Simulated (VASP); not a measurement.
# A VASP study of ZnS (Wurtzite-6H) (AM05): structure first, properties next, part 5 of 6

What structure does ZnS (Wurtzite-6H) take at this level, and what are its properties? The start is a cell from a database of measured crystal structures.

VASP 6.6.1, plane waves and PAW; the level of theory is named at each step.

So far, gap on the k-mesh (eV): step 2 (full relaxation (AM05)) 2.21; step 6 (total and projected DOS (AM05)) 2.21; step 7 (volume scan with AM05) 2.48; step 8 (volume scan with AM05 (run 2)) 2.39.

The database entry behind the starting cell has ideal inner coordinates that were not refined, so it need not match the best structure at ambient conditions.

## (12) Volume scan with AM05 (run 6)

Level of this step: AM05; plane waves and PAW (Zn, S) (VASP).

INCAR reads:

```
SYSTEM = ZnS
PREC = Accurate
ENCUT = 400
EDIFF = 1E-06
NELM = 100
ISMEAR = 0
SIGMA = 0.05
LREAL = .FALSE.
ALGO = Normal
GGA = AM
NBANDS = 66
LORBIT = 11
LWAVE = .FALSE.
LCHARG = .FALSE.
KPAR = 4
NCORE = 2
ISIF = 2
```

POSCAR reads:

```
ZnS
1.0
    3.8459439163      0.0000000000      0.0000000000
   -1.9229719581      3.3306851329      0.0000000000
    0.0000000000      0.0000000000     18.8577836769
Zn S
6 6
Direct
    0.0000000000      0.0000000000      0.9999934030
    0.0000000000      0.0000000000      0.4999934030
    0.3333333333      0.6666666667      0.1667599821
    0.6666666667      0.3333333333      0.6667599821
    0.6666666667      0.3333333333      0.3333164738
    0.3333333333      0.6666666667      0.8333164738
    0.0000000000      0.0000000000      0.1251289240
    0.0000000000      0.0000000000      0.6251289240
    0.3333333333      0.6666666667      0.2916313528
    0.6666666667      0.3333333333      0.7916313528
    0.6666666667      0.3333333333      0.4581698643
    0.3333333333      0.6666666667      0.9581698643
```

KPOINTS reads:

```
Automatic mesh
0
Gamma
6 6 1
0 0 0
```

PAW data sets: Zn and S (PBE family, release 64).

On the command line:

```bash
> mpirun -np 8 vasp_std
```

Output:

```text
[... set-up lines as in an earlier step ...]
 entering main loop
       N       E                     dE             d eps       ncg     rms          rms(c)
DAV:   1     0.850872440308E+03    0.85087E+03   -0.41995E+04   924   0.165E+03
DAV:   2     0.871334289485E+02   -0.76374E+03   -0.73191E+03   924   0.411E+02
DAV:   3    -0.381456803448E+02   -0.12528E+03   -0.12227E+03  1040   0.154E+02
DAV:   4    -0.449790056864E+02   -0.68333E+01   -0.67947E+01  1062   0.367E+01
[...]
DAV:  14    -0.427384604707E+02   -0.16326E-04   -0.24158E-05   984   0.493E-02    0.104E-02
DAV:  15    -0.427384681694E+02   -0.76987E-05   -0.16545E-05  1008   0.267E-02    0.635E-03
DAV:  16    -0.427384680400E+02    0.12944E-06   -0.12492E-06   752   0.123E-02
   1 F= -.42738468E+02 E0= -.42738468E+02  d E =-.275182E-11
```

Run time: 22 s. Hardware: 8 MPI ranks of Intel Xeon Platinum 8259CL at 2.50GHz (Skylake/Cascade Lake), shared host; peak memory 1.8 GiB.

Parts of OUTCAR (step 12):

```text
  Total       -4.1501198     -4.1501198     -4.1463379     -0.0000000      0.0000000      0.0000000
  in kB      -27.5260592    -27.5260592    -27.5009754     -0.0000000      0.0000000      0.0000000
  external PRESSURE =     -27.5176979 kB  Pullay stress =       0.0000000 kB

 POSITION                                       TOTAL-FORCE (eV/Angst)
 -----------------------------------------------------------------------------------
      0.00000      0.00000     18.85766         0.000000     -0.000000      0.002589
      0.00000      0.00000      9.42877        -0.000000      0.000000      0.002589
     -0.00000      2.22046      3.14472         0.000000      0.000000     -0.000468
      1.92297      1.11023     12.57362        -0.000000     -0.000000     -0.000468
      1.92297      1.11023      6.28561         0.000000     -0.000000     -0.008979
     -0.00000      2.22046     15.71450        -0.000000      0.000000     -0.008979
      0.00000      0.00000      2.35965         0.000000     -0.000000     -0.001553
      0.00000      0.00000     11.78855         0.000000      0.000000     -0.001553
     -0.00000      2.22046      5.49952         0.000000     -0.000000      0.004551
      1.92297      1.11023     14.92841        -0.000000     -0.000000      0.004551
      1.92297      1.11023      8.64007         0.000000     -0.000000      0.003861
     -0.00000      2.22046     18.06896         0.000000      0.000000      0.003861
 -----------------------------------------------------------------------------------
    total drift:                               -0.000001     -0.000002      0.003197

  FREE ENERGIE OF THE ION-ELECTRON SYSTEM (eV)
  ---------------------------------------------------
  free  energy   TOTEN  =       -42.7384680400 eV

  energy  without entropy=      -42.7384680400  energy(sigma->0) =      -42.73846804

[... 1 part as in an earlier step ...]

[... 2 further parts left out ...]
[key lines of the parts left out:]
E-fermi :   2.1210
```

The pressure falls from -1.45 to -2.75 GPa.

The run ends at a pressure of -2.75 GPa, with forces up to 0.0090 eV/Å.

## (13) Volume scan with AM05 (run 7)

A prediction first. A parabola through the 6 pressures of evenly scaled cells so far, P = 0.00 -76.6 t +163 t² GPa with t = ln(V/V₁) and V₁ the volume at scale 1, gives -3.91 GPa at t = +0.0583.

INCAR is that of step 12.

POSCAR, as its differences from that of step 12:

```diff
@@ -2,5 +2,5 @@
 1.0
-    3.8459439163      0.0000000000      0.0000000000
-   -1.9229719581      3.3306851329      0.0000000000
-    0.0000000000      0.0000000000     18.8577836769
+    3.8704410348      0.0000000000      0.0000000000
+   -1.9352205174      3.3519002599      0.0000000000
+    0.0000000000      0.0000000000     18.9779001872
 Zn S
```

KPOINTS is that of step 12.

On the command line:

```bash
> mpirun -np 8 vasp_std
```

Output:

```text
[... set-up lines as in an earlier step ...]
 entering main loop
       N       E                     dE             d eps       ncg     rms          rms(c)
DAV:   1     0.855906758411E+03    0.85591E+03   -0.41940E+04   924   0.163E+03
DAV:   2     0.849590755999E+02   -0.77095E+03   -0.73834E+03   932   0.411E+02
DAV:   3    -0.378120098096E+02   -0.12277E+03   -0.12058E+03  1020   0.154E+02
DAV:   4    -0.448989363514E+02   -0.70869E+01   -0.70498E+01  1086   0.377E+01
[...]
DAV:  14    -0.426492794505E+02   -0.18840E-04   -0.30071E-05   974   0.301E-02    0.960E-03
DAV:  15    -0.426492847147E+02   -0.52642E-05   -0.13245E-05  1024   0.382E-02    0.546E-03
DAV:  16    -0.426492846220E+02    0.92703E-07   -0.22334E-06   814   0.145E-02
   1 F= -.42649285E+02 E0= -.42649285E+02  d E =-.121395E-14
```

Run time: 23 s. Hardware: 8 MPI ranks; peak memory 1.8 GiB; 2.8 min of CPU time.

From OUTCAR (step 13):

```text
  Total       -6.0360460     -6.0360460     -6.0375465      0.0000000     -0.0000000      0.0000000
  in kB      -39.2792713    -39.2792713    -39.2890357      0.0000000     -0.0000000      0.0000000
  external PRESSURE =     -39.2825261 kB  Pullay stress =       0.0000000 kB

 POSITION                                       TOTAL-FORCE (eV/Angst)
 -----------------------------------------------------------------------------------
      0.00000      0.00000     18.97777        -0.000000      0.000000      0.001875
      0.00000      0.00000      9.48882         0.000000      0.000000      0.001875
     -0.00000      2.23460      3.16475         0.000000     -0.000000     -0.002428
      1.93522      1.11730     12.65370        -0.000000      0.000000     -0.002428
      1.93522      1.11730      6.32565         0.000000     -0.000000     -0.008941
     -0.00000      2.23460     15.81460        -0.000000      0.000000     -0.008941
      0.00000      0.00000      2.37468        -0.000000      0.000000     -0.000388
      0.00000      0.00000     11.86363        -0.000000     -0.000000     -0.000388
     -0.00000      2.23460      5.53455         0.000000      0.000000      0.004975
      1.93522      1.11730     15.02350        -0.000000      0.000000      0.004975
      1.93522      1.11730      8.69510        -0.000000      0.000000      0.004906
     -0.00000      2.23460     18.18405         0.000000      0.000000      0.004906
 -----------------------------------------------------------------------------------
    total drift:                               -0.000001     -0.000002      0.003387

  FREE ENERGIE OF THE ION-ELECTRON SYSTEM (eV)
  ---------------------------------------------------
  free  energy   TOTEN  =       -42.6492846220 eV

  energy  without entropy=      -42.6492846220  energy(sigma->0) =      -42.64928462

[... 1 part as in an earlier step ...]

[... 2 further parts left out ...]
[key lines of the parts left out:]
E-fermi :   1.9906
```

The pressure falls from -2.75 to -3.93 GPa. The parabola predicted -3.91 GPa, +0.02 GPa off.

## (14) The series together

Times are for 8 MPI ranks of Intel Xeon Platinum 8259CL at 2.50GHz (Skylake/Cascade Lake), shared host. Results by setting:

```
no.  volume scale  energy above the lowest point (meV/atom)  pressure (GPa)  gap on the k-mesh (eV)  time  memory (GiB)
  1          0.94                                     20.32           5.376                   2.482  18 s           1.6
  2          0.96                                       9.1           3.391                   2.387  18 s           1.6
  3          0.98                                      2.45           1.620                   2.295  24 s           1.8
  4             1                                         0         0.01440                   2.205  22 s           1.8
  5          1.02                                      1.13          -1.453                   2.119  23 s           1.8
  6          1.04                                      5.66          -2.752                   2.034  22 s           1.8
  7          1.06                                     13.09          -3.928                   1.952  23 s           1.8
```

## (15) Fit for AM05

This step: Birch-Murnaghan fit, AM05; plane waves and PAW (VASP 6.6.1).

No new run; the numbers come from the runs before.

This step gave:

```yaml
pressure_derivative_of_the_bulk_modulus: 4.547
r_m_s_error_of_the_fit: 1.69e-5 eV/atom
minimum_inside_the_sampled_range: yes
bulk_modulus: 75.13 GPa
equilibrium_volume_of_the_fit: 19.42 Å³/atom
```

The energy above the fitted minimum by volume:

```
volume (Å³/atom)  energy above the fitted minimum (eV/atom)
          18.195                                     0.0204
          18.582                                    0.00918
          18.969                                    0.00253
          19.356                                     7.5e-5
          19.743                                    0.00121
          20.130                                    0.00574
          20.517                                     0.0132
```

The fitted volume lies +0.32 % from the relaxed one. At a finite cutoff and mesh the minimum of the energy and the zero of the stress don't quite coincide, and the relaxation stops at a threshold.

## (16) Independent-particle dielectric function (AM05)

This step: AM05; plane waves and PAW (Zn, S) (VASP 6.6.1).

LOPTICS sums transitions from filled to empty bands. The mesh is finer than in the run before. NBANDS is raised for it.

INCAR, as its differences from that of step 13:

```diff
@@ -10,3 +10,3 @@
 GGA = AM
-NBANDS = 66
+NBANDS = 150
 LORBIT = 11
@@ -14,4 +14,5 @@
 LCHARG = .FALSE.
-KPAR = 4
-NCORE = 2
-ISIF = 2
+KPAR = 8
+LOPTICS = .TRUE.
+NEDOS = 1500
+CSHIFT = 0.1
```

POSCAR, as its differences from that of step 13:

```diff
@@ -2,5 +2,5 @@
 1.0
-    3.8704410348      0.0000000000      0.0000000000
-   -1.9352205174      3.3519002599      0.0000000000
-    0.0000000000      0.0000000000     18.9779001872
+    3.7959909386      0.0000000000      0.0000000000
+   -1.8979954693      3.2874245853      0.0000000000
+    0.0000000000      0.0000000000     18.6128496718
 Zn S
```

KPOINTS reads:

```
Automatic mesh
0
Gamma
9 9 2
0 0 0
```

On the command line:

```bash
> mpirun -np 8 vasp_std
```

Output:

```text
[banner, memory and clock lines left out]
running    8 mpi-ranks, on    1 nodes
 distrk:  each k-point on    1 cores,    8 groups
 distr:  one band on    1 cores,    1 groups

 POSCAR found type information on POSCAR ZnS
 POSCAR found :  2 types and      12 ions
 [... a notice as in an earlier step ...]

 [... a notice as in an earlier step ...]

 LDA part: xc-table for (Slater+PW92), standard interpolation
 POSCAR, INCAR and KPOINTS ok, starting setup
 FFT: planning ... GRIDC
 FFT: planning ... GRID_SOFT
 FFT: planning ... GRID
 WAVECAR not read
 entering main loop
       N       E                     dE             d eps       ncg     rms          rms(c)
DAV:   1     0.820484641317E+03    0.82048E+03   -0.30300E+04  7288   0.732E+02
DAV:   2     0.100228651182E+03   -0.72026E+03   -0.62187E+03  7200   0.206E+02
DAV:   3    -0.383678001213E+02   -0.13860E+03   -0.13009E+03  8168   0.862E+01
DAV:   4    -0.451631501364E+02   -0.67954E+01   -0.67389E+01  8280   0.200E+01
DAV:   5    -0.452150205586E+02   -0.51870E-01   -0.51854E-01  8248   0.177E+00    0.172E+01
DAV:   6    -0.429595045804E+02    0.22555E+01   -0.13621E+00 10064   0.200E+01    0.128E+01
DAV:   7    -0.428409809427E+02    0.11852E+00   -0.14178E+00  9018   0.374E+00    0.418E+00
DAV:   8    -0.428270936477E+02    0.13887E-01   -0.70637E-02  8224   0.169E+00    0.103E+00
DAV:   9    -0.428194775364E+02    0.76161E-02   -0.12750E-02  8082   0.351E-01    0.291E-01
DAV:  10    -0.428200073187E+02   -0.52978E-03   -0.26639E-03  8192   0.107E-01    0.269E-01
DAV:  11    -0.428201724238E+02   -0.16511E-03   -0.51368E-05  8146   0.357E-02    0.143E-01
DAV:  12    -0.428208029242E+02   -0.63050E-03   -0.51623E-04  7672   0.785E-02    0.123E-01
DAV:  13    -0.428208063228E+02   -0.33986E-05   -0.39225E-05  8512   0.491E-02    0.863E-02
DAV:  14    -0.428208072808E+02   -0.95804E-06   -0.49485E-06  7984   0.102E-02
   1 F= -.42820807E+02 E0= -.42820807E+02  d E =-.172864E-11
 optical routines
 imaginary and real dielectric function
 recalculating local potential from charge density
 direction            1
 direction            2
 direction            3
```

Run time: 1.7 min. Hardware: 8 MPI ranks; peak memory 7.4 GiB; 14 min of CPU time.

OUTCAR, selected parts (step 16):

```text
   k-points           NKPTS =     24   k-points in BZ     NKDIM =     24   number of bands    NBANDS=    150

   NELECT =     108.0000    total number of electrons

 E-fermi :   2.4762

 k-point     1 :       0.0000    0.0000    0.0000
  band No.  band energies     occupation
    ...
     50       2.0067      2.00000
     51       2.0067      2.00000
     52       2.2323      2.00000
     53       2.2575      2.00000
     54       2.2575      2.00000
     55       4.4628      0.00000
     56       5.4671      0.00000
     57       5.5364      0.00000
     58       5.5845      0.00000
     59       5.6605      0.00000
    ...

  Total       -0.1296627     -0.1296627     -0.0417012      0.0000000     -0.0000000      0.0000000
  in kB       -0.8943999     -0.8943999     -0.2876503      0.0000000     -0.0000000      0.0000000
  external PRESSURE =      -0.6921500 kB  Pullay stress =       0.0000000 kB

 POSITION                                       TOTAL-FORCE (eV/Angst)
 -----------------------------------------------------------------------------------
      0.00000      0.00000     18.61273        -0.000000     -0.000000      0.002949
      0.00000      0.00000      9.30630         0.000000      0.000000      0.002949
     -0.00000      2.19162      3.10388         0.000000     -0.000000      0.002296
      1.89800      1.09581     12.41030        -0.000000     -0.000000      0.002296
      1.89800      1.09581      6.20397         0.000000     -0.000000     -0.010268
     -0.00000      2.19162     15.51039        -0.000000     -0.000000     -0.010268
      0.00000      0.00000      2.32901        -0.000000      0.000000     -0.002708
      0.00000      0.00000     11.63543         0.000000     -0.000000     -0.002708
     -0.00000      2.19162      5.42809        -0.000000     -0.000000      0.005142
      1.89800      1.09581     14.73452         0.000000      0.000000      0.005142
      1.89800      1.09581      8.52785         0.000000      0.000000      0.002589
     -0.00000      2.19162     17.83427        -0.000000     -0.000000      0.002589
 -----------------------------------------------------------------------------------
    total drift:                               -0.000002     -0.000004      0.001298

  FREE ENERGIE OF THE ION-ELECTRON SYSTEM (eV)
  ---------------------------------------------------
  free  energy   TOTEN  =       -42.8208072808 eV

  energy  without entropy=      -42.8208072808  energy(sigma->0) =      -42.82080728

 plasma frequency squared (from intraband transitions) (eV^2)
  --------------------------------------------------------------------------------------
       0.000       0.000       0.000
       0.000       0.000       0.000
       0.000       0.000       0.000

[... 9 parts as in an earlier step ...]

[... 7 further parts left out ...]
```

These are independent-particle spectra without excitons or local fields, and fine structure depends on the mesh and on CSHIFT.

Numbers from this step:

| Property | Result |
| --- | --- |
| SCF cycles | 14 |
| bands | 150 |
| irreducible k-points | 24 |
| free energy (TOTEN) | -42.82 eV |
| Fermi energy | 2.476 eV |
| pressure | -0.06922 GPa |
| gap on the k-mesh | 2.205 eV |
| least direct gap on the k-mesh | 2.205 eV |

(Continued in part 6 of 6.)

[Lines on the potential files, build, host, timing and source positions are cut from VASP's logs without a mark.]

[Logs are printed without paths, hosts, clocks, repeated set-up lines and the standing remarks that a program may print on its own settings, such as how far it seeks lower states.]

[Hosts, paths, dates, database ids (printed as entryN), source tags and the programs' standing remarks are cut or masked in the printed files.]

[A measured line is paired with the nearest computed mode of its activity, which favours agreement.]

[In band tables of VASP the shares of atoms and orbitals are scaled to a sum of 1 inside the atoms' spheres.]
